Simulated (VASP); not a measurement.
Here is a VASP 6.6.1 calculation.

File INCAR:

```
SYSTEM = ZrTiAl2
ALGO     = Fast           ! electronic algorithm
EDIFF    = 1E-6           ! SCF threshold, eV
ENCUT    = 520            ! plane-wave cutoff, eV
GGA      = PE             ! functional
ISIF     = 2              ! what is computed and relaxed
ISMEAR   = 0              ! smearing method
LASPH    = .True.         ! aspherical terms in the spheres
LCHARG   = .False.        ! write CHGCAR
LREAL    = .False.        ! projectors in reciprocal space
LWAVE    = .False.        ! write WAVECAR
NBANDS   = 23             ! bands
NELM     = 100            ! most SCF steps
PREC     = Accurate       ! precision mode
SIGMA    = 0.1            ! smearing width, eV
```

The input KPOINTS:

```
k-points
0
Gamma
  10 10 10
  0 0 0
```

POSCAR

```
ZrTiAl2
1.0
    4.2413322630      0.0000000000      0.0000000000
    0.0000000000      4.2413322630      0.0000000000
    0.0000000000      0.0000000000      4.0623226531
Zr Al Ti
1 2 1
Direct
    0.0000000000      0.0000000000      0.0000000000
    0.0000000000      0.5000000000      0.5000000000
    0.5000000000      0.0000000000      0.5000000000
    0.5000000000      0.5000000000      0.0000000000
```

Potentials or basis: VASP PAW PBE potentials, release 64 (Zr_sv, Al, Ti_sv).

Command:

```bash
$ cat potpaw_PBE.64/Zr_sv/POTCAR potpaw_PBE.64/Al/POTCAR potpaw_PBE.64/Ti_sv/POTCAR > POTCAR
$ mpirun -np 1 vasp_std > vasp.out
```

Problem. Predict the pressure.

Solution. -2.7 GPa.

Problem. What does it give for the band gap on the k mesh?

Solution. None (metal or under the smearing width).

Stress tensor (GPa, compression positive):
```
-3.84  0.00  0.00
 0.00 -3.84  0.00
 0.00  0.00 -0.32
```

Run time: the PBE single point behind this (4 atoms in its input) took 8.4 min on one MPI rank of Intel Xeon Platinum 8559C (Emerald Rapids). The host was shared, so the time is rough.
